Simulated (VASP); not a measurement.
# TiAu (Pmma) in VASP: single point with PBEsol

Aim: the single point of TiAu with PBEsol.

Everything below comes from runs of VASP 6.6.1. Logs are shortened: lines on timing, memory, paths and dates and some standing lists are left out, and cuts for length are marked.

## Step 1: The cell of the first run

The structure is orthorhombic, space group Pmma (No. 51). Conventional cell: a = 4.615 Å, b = 2.955 Å, c = 4.948 Å, α = 90.00°, β = 90.00°, γ = 90.00°. Within 3.7 Å of Ti (site symmetry mm2) lie 8 Au at 2.83 to 2.90 Å and 4 Ti at 2.91 to 2.96 Å. Within 3.7 Å of Au (site symmetry mm2) lie 8 Ti at 2.83 to 2.90 Å and 4 Au at 2.89 to 2.96 Å.

## Step 2: Single point, PBEsol

Contents of INCAR:

```
SYSTEM = TiAu
PREC = Accurate
ENCUT = 520
EDIFF = 1E-7
ISMEAR = -1
SIGMA = 0.1
LREAL = .FALSE.
LASPH = .TRUE.
NELM = 60
ALGO = Normal
ISIF = 2
LWAVE = .FALSE.
LCHARG = .FALSE.
GGA = PS
NBANDS = 31
```

Contents of KPOINTS:

```
regular mesh
0
G
  6 9 5
  0 0 0
```

Contents of POSCAR:

```
TiAu
1.0
    4.6150700000      0.0000000000      0.0000000000
    0.0000000000      2.9551900000      0.0000000000
    0.0000000000      0.0000000000      4.9475100000
Ti Au
2 2
Direct
    0.2500000000      0.0000000000      0.8201900000
    0.7500000000      0.0000000000      0.1798100000
    0.2500000000      0.5000000000      0.3241100000
    0.7500000000      0.5000000000      0.6758900000
```

Potentials or basis: VASP PAW PBE potentials, release 64 (Ti_sv, Au).

Run with:

```
> cat potpaw_PBE.64/Ti_sv/POTCAR potpaw_PBE.64/Au/POTCAR > POTCAR
> mpirun -np 1 vasp_std > vasp.out
```

OUTCAR:

```text
SYSTEM = TiAu
   PREC = Accurate
   ENCUT = 520
   EDIFF = 1E-7
   ISMEAR = -1
   LREAL = .FALSE.
   LASPH = .TRUE.
   NELM = 60
   ISIF = 2
   GGA = PS

 ion  position               nearest neighbor table
   1  0.250  0.000  0.820-   4 2.83   4 2.83   4 2.83   4 2.83   3 2.86   3 2.86   3 2.90   3 2.90
                             2 2.91   2 2.91
   2  0.750  0.000  0.180-   3 2.83   3 2.83   3 2.83   3 2.83   4 2.86   4 2.86   4 2.90   4 2.90
                             1 2.91   1 2.91
   3  0.250  0.500  0.324-   2 2.83   2 2.83   2 2.83   2 2.83   1 2.86   1 2.86   4 2.89   4 2.89
                             1 2.90   1 2.90
   4  0.750  0.500  0.676-   1 2.83   1 2.83   1 2.83   1 2.83   2 2.86   2 2.86   3 2.89   3 2.89
                             2 2.90   2 2.90

  LATTYP: Found a simple orthorhombic cell.
 ALAT       =     2.9551900000
 B/A-ratio  =     1.5616830052
 C/A-ratio  =     1.6741766181

  Lattice vectors:

 A1 = (   0.0000000000,  -2.9551900000,   0.0000000000)
 A2 = (   4.6150700000,   0.0000000000,   0.0000000000)
 A3 = (   0.0000000000,   0.0000000000,   4.9475100000)

Analysis of symmetry for initial positions (statically):
=====================================================================
 Subroutine PRICEL returns:
 Original cell was already a primitive cell.

 Routine SETGRP: Setting up the symmetry group for a
 simple orthorhombic supercell.

 Subroutine GETGRP returns: Found  8 space group operations
 (whereof  4 operations were pure point group operations)
 out of a pool of  8 trial point group operations.

The static configuration has the point symmetry C_2h.
 The point group associated with its full space group is D_2h.

Analysis of symmetry for dynamics (positions and initial velocities):
=====================================================================
 Subroutine PRICEL returns:
 Original cell was already a primitive cell.

 Routine SETGRP: Setting up the symmetry group for a
 simple orthorhombic supercell.

 Subroutine GETGRP returns: Found  8 space group operations
 (whereof  4 operations were pure point group operations)
 out of a pool of  8 trial point group operations.

The dynamic configuration has the point symmetry C_2h.
 The point group associated with its full space group is D_2h.

 Subroutine INISYM returns: Found  8 space group operations
 (whereof  4 operations are pure point group operations),
 and found     1 'primitive' translations

----------------------------------------------------------------------------------------

                                     Primitive cell

  volume of cell :      67.4762

  direct lattice vectors                    reciprocal lattice vectors
     4.615070000  0.000000000  0.000000000     0.216681437  0.000000000  0.000000000
     0.000000000  2.955190000  0.000000000     0.000000000  0.338387718  0.000000000
     0.000000000  0.000000000  4.947510000     0.000000000  0.000000000  0.202121875

  length of vectors
     4.615070000  2.955190000  4.947510000     0.216681437  0.338387718  0.202121875

  position of ions in fractional coordinates (direct lattice)
     0.250000000  0.000000000  0.820190000
     0.750000000  0.000000000  0.179810000
     0.250000000  0.500000000  0.324110000
     0.750000000  0.500000000  0.675890000

  ion indices of the primitive-cell ions
   primitive index   ion index
                 1           1
                 2           2
                 3           3
                 4           4

----------------------------------------------------------------------------------------

 KPOINTS: regular mesh

Automatic generation of k-mesh.
 Grid dimensions read from file:
 generate k-points for:    6    9    5

 Generating k-lattice:

  Cartesian coordinates                     Fractional coordinates (reciprocal lattice)
     0.036113573  0.000000000  0.000000000     0.166666667  0.000000000  0.000000000
     0.000000000  0.037598635  0.000000000     0.000000000  0.111111111  0.000000000
     0.000000000  0.000000000  0.040424375     0.000000000  0.000000000  0.200000000

  Length of vectors
     0.036113573  0.037598635  0.040424375

  Shift w.r.t. Gamma in fractional coordinates (k-lattice)
     0.000000000  0.000000000  0.000000000

 Subroutine IBZKPT returns following result:
 ===========================================

 Found     60 irreducible k-points:

 Following reciprocal coordinates:
            Coordinates               Weight
  0.000000  0.000000  0.000000      1.000000
  0.166667  0.000000  0.000000      2.000000
  0.333333  0.000000  0.000000      2.000000
  0.500000  0.000000  0.000000      1.000000
  0.000000  0.111111  0.000000      2.000000
  0.166667  0.111111  0.000000      4.000000
[... 16 lines left out ...]
  0.333333  0.000000  0.200000      4.000000
  0.500000  0.000000  0.200000      2.000000
 [... further k-points ...]
   k-points           NKPTS =     60   k-points in BZ     NKDIM =     60   number of bands    NBANDS=     31
   number of dos      NEDOS =    301   number of ions     NIONS =      4
   total plane-waves  NPLWV =  34560
   dimension x,y,z NGX =    36 NGY =   24 NGZ =   40
   dimension x,y,z NGXF=    72 NGYF=   48 NGZF=   80
   ions per type =               2   2
   NGX,Y,Z   is equivalent  to a cutoff of  12.97, 13.50, 13.44 a.u.
   NGXF,Y,Z  is equivalent  to a cutoff of  25.94, 27.00, 26.88 a.u.
 SYSTEM =  TiAu
   PREC   = accura    normal or accurate (medium, high low for compatibility)
   ISTART =      0    job   : 0-new  1-cont  2-samecut
   ICHARG =      2    charge: 1-file 2-atom 10-const
   ISPIN  =      1    spin polarized calculation?
   LNONCOLLINEAR =      F non collinear calculations
   LSORBIT =      F    spin-orbit coupling
   LASPH  =      T    aspherical Exc in radial PAW
   ENCUT  =  520.0 eV  38.22 Ry    6.18 a.u.   8.58  5.49  9.20*2*pi/ulx,y,z
   NELM   =     60;   NELMIN=  2; NELMDL= -5     # of ELM steps
   EDIFF  = 0.1E-06   stopping-criterion for ELM
   LREAL  =      F    real-space projection
   EDIFFG = 0.1E-05   stopping-criterion for IOM
   NSW    =      0    number of steps for IOM
   IBRION =     -1    ionic relax: 0-MD 1-quasi-New 2-CG
   NFREE  =      0    steps in history (QN), initial steepest desc. (CG)
   ISIF   =      2    stress and relaxation
   ISYM   =      2    0-nonsym 1-usesym 2-fastsym
   POTIM  = 0.5000    time-step for ionic-motion
   TEBEG  =    0.0;   TEEND  =   0.0 temperature during run
   PSTRESS=    0.0 pullay stress
   NELECT =      46.0000    total number of electrons
   NUPDOWN=      -1.0000    fix difference up-down
   EMIN   =  10.00;   EMAX   =-10.00  energy-range for DOS
   EFERMI =   0.00;   METHOD = LEGACY
   ISMEAR =    -1;   SIGMA  =   0.10  broadening in eV -4-tet -1-fermi 0-gaus
   EFERMI_NEDOS =   21; number of points for ismear=-14 and -15
   IALGO  =     38    algorithm
   IMIX   =      4    mixing-type and parameters
     AMIX     =   0.40;   BMIX     =  1.00
     AMIX_MAG =   1.60;   BMIX_MAG =  1.00
  volume/ion in A,a.u.               =      16.87       113.84
  Fermi-wavevector in a.u.,A,eV,Ry     =   1.440823  2.722761 28.245301  2.075971
  Thomas-Fermi vector in A             =   2.559524
   LORBIT       =      0    0 simple, 1 ext, 2 COOP (PROOUT), +10 PAW based schemes
   GGA     = PS    functional components
   LHFCALC =     F    Hartree Fock is set to
   AEXX    =    0.0000 exact exchange contribution
   IVDW    =     0    specifies the selected vdW correction
   LEPSILON=     F    determine dielectric tensor
   LRPA    =     F    only Hartree local field effects (RPA)
 non-spin polarized calculation
  energy-cutoff  :      520.00
  volume of cell :       67.48
 maximum number of plane-waves:      1835
 NGX is ok and might be reduce to    36
   NGX = 17   NGY = 11   NGZ = 19

 number of electron      46.0000003 magnetization

 Free energy of the ion-electron system (eV)
  ---------------------------------------------------
  ext. energy  EPLUGINS =         0.00000000
  ---------------------------------------------------
  free energy    TOTEN  =       -26.24668165 eV

  energy without entropy =      -26.07253048  energy(sigma->0) =      -26.15960607

 E-fermi :   9.3181     XC(G=0): -12.3730

 val. band max:        9.3097878361   @ k =   0.1667   0.2222   0.0000
 cond. band min:       9.3193232082   @ k =   0.0000   0.2222   0.0000
 fundamental gap:      0.0095353721
 Fermi energy:         9.3180508955

 k-point     1 :       0.0000    0.0000    0.0000
  band No.  band energies     occupation
      1     -47.6417      2.00000
      2     -47.6001      2.00000
      3     -24.0814      2.00000
      4     -24.0802      2.00000
      5     -23.9654      2.00000
      6     -23.8690      2.00000
[... 23 lines left out ...]
     30      11.7642      0.00000
     31      12.1422      0.00000

 k-point     2 :       0.1667    0.0000    0.0000
  band No.  band energies     occupation
      1     -47.6388      2.00000
      2     -47.6028      2.00000
      3     -24.0862      2.00000
      4     -24.0833      2.00000
      5     -23.9543      2.00000
      6     -23.8748      2.00000
[... 23 lines left out ...]
     30      11.6663      0.00000
     31      11.8613      0.00000

 k-point     3 :       0.3333    0.0000    0.0000
  band No.  band energies     occupation
      1     -47.6311      2.00000
      2     -47.6103      2.00000
      3     -24.0941      2.00000
      4     -24.0886      2.00000
      5     -23.9314      2.00000
      6     -23.8894      2.00000
[... 23 lines left out ...]
     30      11.5736      0.00000
     31      11.6748      0.00000

 k-point     4 :       0.5000    0.0000    0.0000
  band No.  band energies     occupation
      1     -47.6206      2.00000
      2     -47.6206      2.00000
      3     -24.0943      2.00000
      4     -24.0943      2.00000
      5     -23.9088      2.00000
      6     -23.9088      2.00000
[... 635 lines left out ...]
     30      11.5212      0.00000
     31      11.6559      0.00000

 k-point    23 :       0.3333    0.0000    0.2000
  band No.  band energies     occupation
      1     -47.6308      2.00000
      2     -47.6103      2.00000
      3     -24.0999      2.00000
      4     -24.0897      2.00000
      5     -23.9305      2.00000
      6     -23.8871      2.00000
[... 23 lines left out ...]
     30      11.4524      0.00000
     31      11.6110      0.00000

 k-point    24 :       0.5000    0.0000    0.2000
  band No.  band energies     occupation
      1     -47.6205      2.00000
      2     -47.6205      2.00000
      3     -24.0991      2.00000
      4     -24.0991      2.00000
      5     -23.9056      2.00000
      6     -23.9056      2.00000
[... 23 lines left out ...]
     30      11.5374      0.00000
     31      11.7293      0.00000

 [... further k-points ...]

------------------------ aborting loop because EDIFF is reached ----------------------------------------

  FORCE on cell =-STRESS in cart. coord.  units (eV):
  Direction    XX          YY          ZZ          XY          YZ          ZX
  --------------------------------------------------------------------------------------
  -------------------------------------------------------------------------------------
  Total       -2.0951048     -3.1696744     -2.1855879      0.0000000      0.0000000     -0.0000000
  in kB      -49.7468927    -75.2618445    -51.8953550      0.0000000      0.0000000     -0.0000000
  external PRESSURE =     -58.9680307 kB  Pullay stress =       0.0000000 kB

 VOLUME and BASIS-vectors are now :
 -----------------------------------------------------------------------------
  energy-cutoff  :      520.00
  volume of cell :       67.48
      direct lattice vectors                 reciprocal lattice vectors
     4.615070000  0.000000000  0.000000000     0.216681437  0.000000000  0.000000000
     0.000000000  2.955190000  0.000000000     0.000000000  0.338387718  0.000000000
     0.000000000  0.000000000  4.947510000     0.000000000  0.000000000  0.202121875

 POSITION                                       TOTAL-FORCE (eV/Angst)
 -----------------------------------------------------------------------------------
      1.15377      0.00000      4.05790         0.000000      0.000000     -0.320023
      3.46130      0.00000      0.88961        -0.000000      0.000000      0.320023
      1.15377      1.47759      1.60354         0.000000     -0.000000     -0.135857
      3.46130      1.47759      3.34397        -0.000000      0.000000      0.135857
 -----------------------------------------------------------------------------------
    total drift:                                0.000000      0.000000      0.000000

  FREE ENERGIE OF THE ION-ELECTRON SYSTEM (eV)
  ---------------------------------------------------
  free  energy   TOTEN  =       -26.2466816543 eV

  energy  without entropy=      -26.0725304768  energy(sigma->0) =      -26.15960607
```

Run time: 71 s. Hardware: 1 thread of Intel Xeon Platinum 8488C (Sapphire Rapids), shared host; peak memory 0.25 GiB.

Results:

```
Free energy            : -26.2467 eV
Pressure               : -5.9 GPa
Largest force          : 0.320 eV/Å
Band gap on the k mesh : zero (band 23 reaches 9.92 eV, above the bottom of band 24 at 8.76 eV)
```

Forces in eV/Å, atoms in the order of the input:
```
Ti   0.000  0.000 -0.320
Ti   0.000  0.000  0.320
Au   0.000  0.000 -0.136
Au   0.000  0.000  0.136
```

Stress tensor (GPa, compression positive):
```
-4.97  0.00  0.00
 0.00 -7.53  0.00
 0.00  0.00 -5.19
```

Levels at points of the mesh, in eV from the Fermi level:
```csv
k point,band 19,band 20,band 21,band 22,band 23,band 24,band 25,band 26,band 27,band 28
"(0.00, 0.00, 0.00)",-3.79,-2.84,-1.27,-0.36,-0.24,0.02,0.04,1.72,1.94,2.01
"(0.50, 0.00, 0.00)",-3.79,-3.79,-0.57,-0.57,0.14,0.14,0.48,0.48,1.65,1.65
```

Caveat: the PAW data sets were made with another functional, which shifts forces and pressure a little; spin-orbit coupling is left out, which moves the levels of the heavy elements.
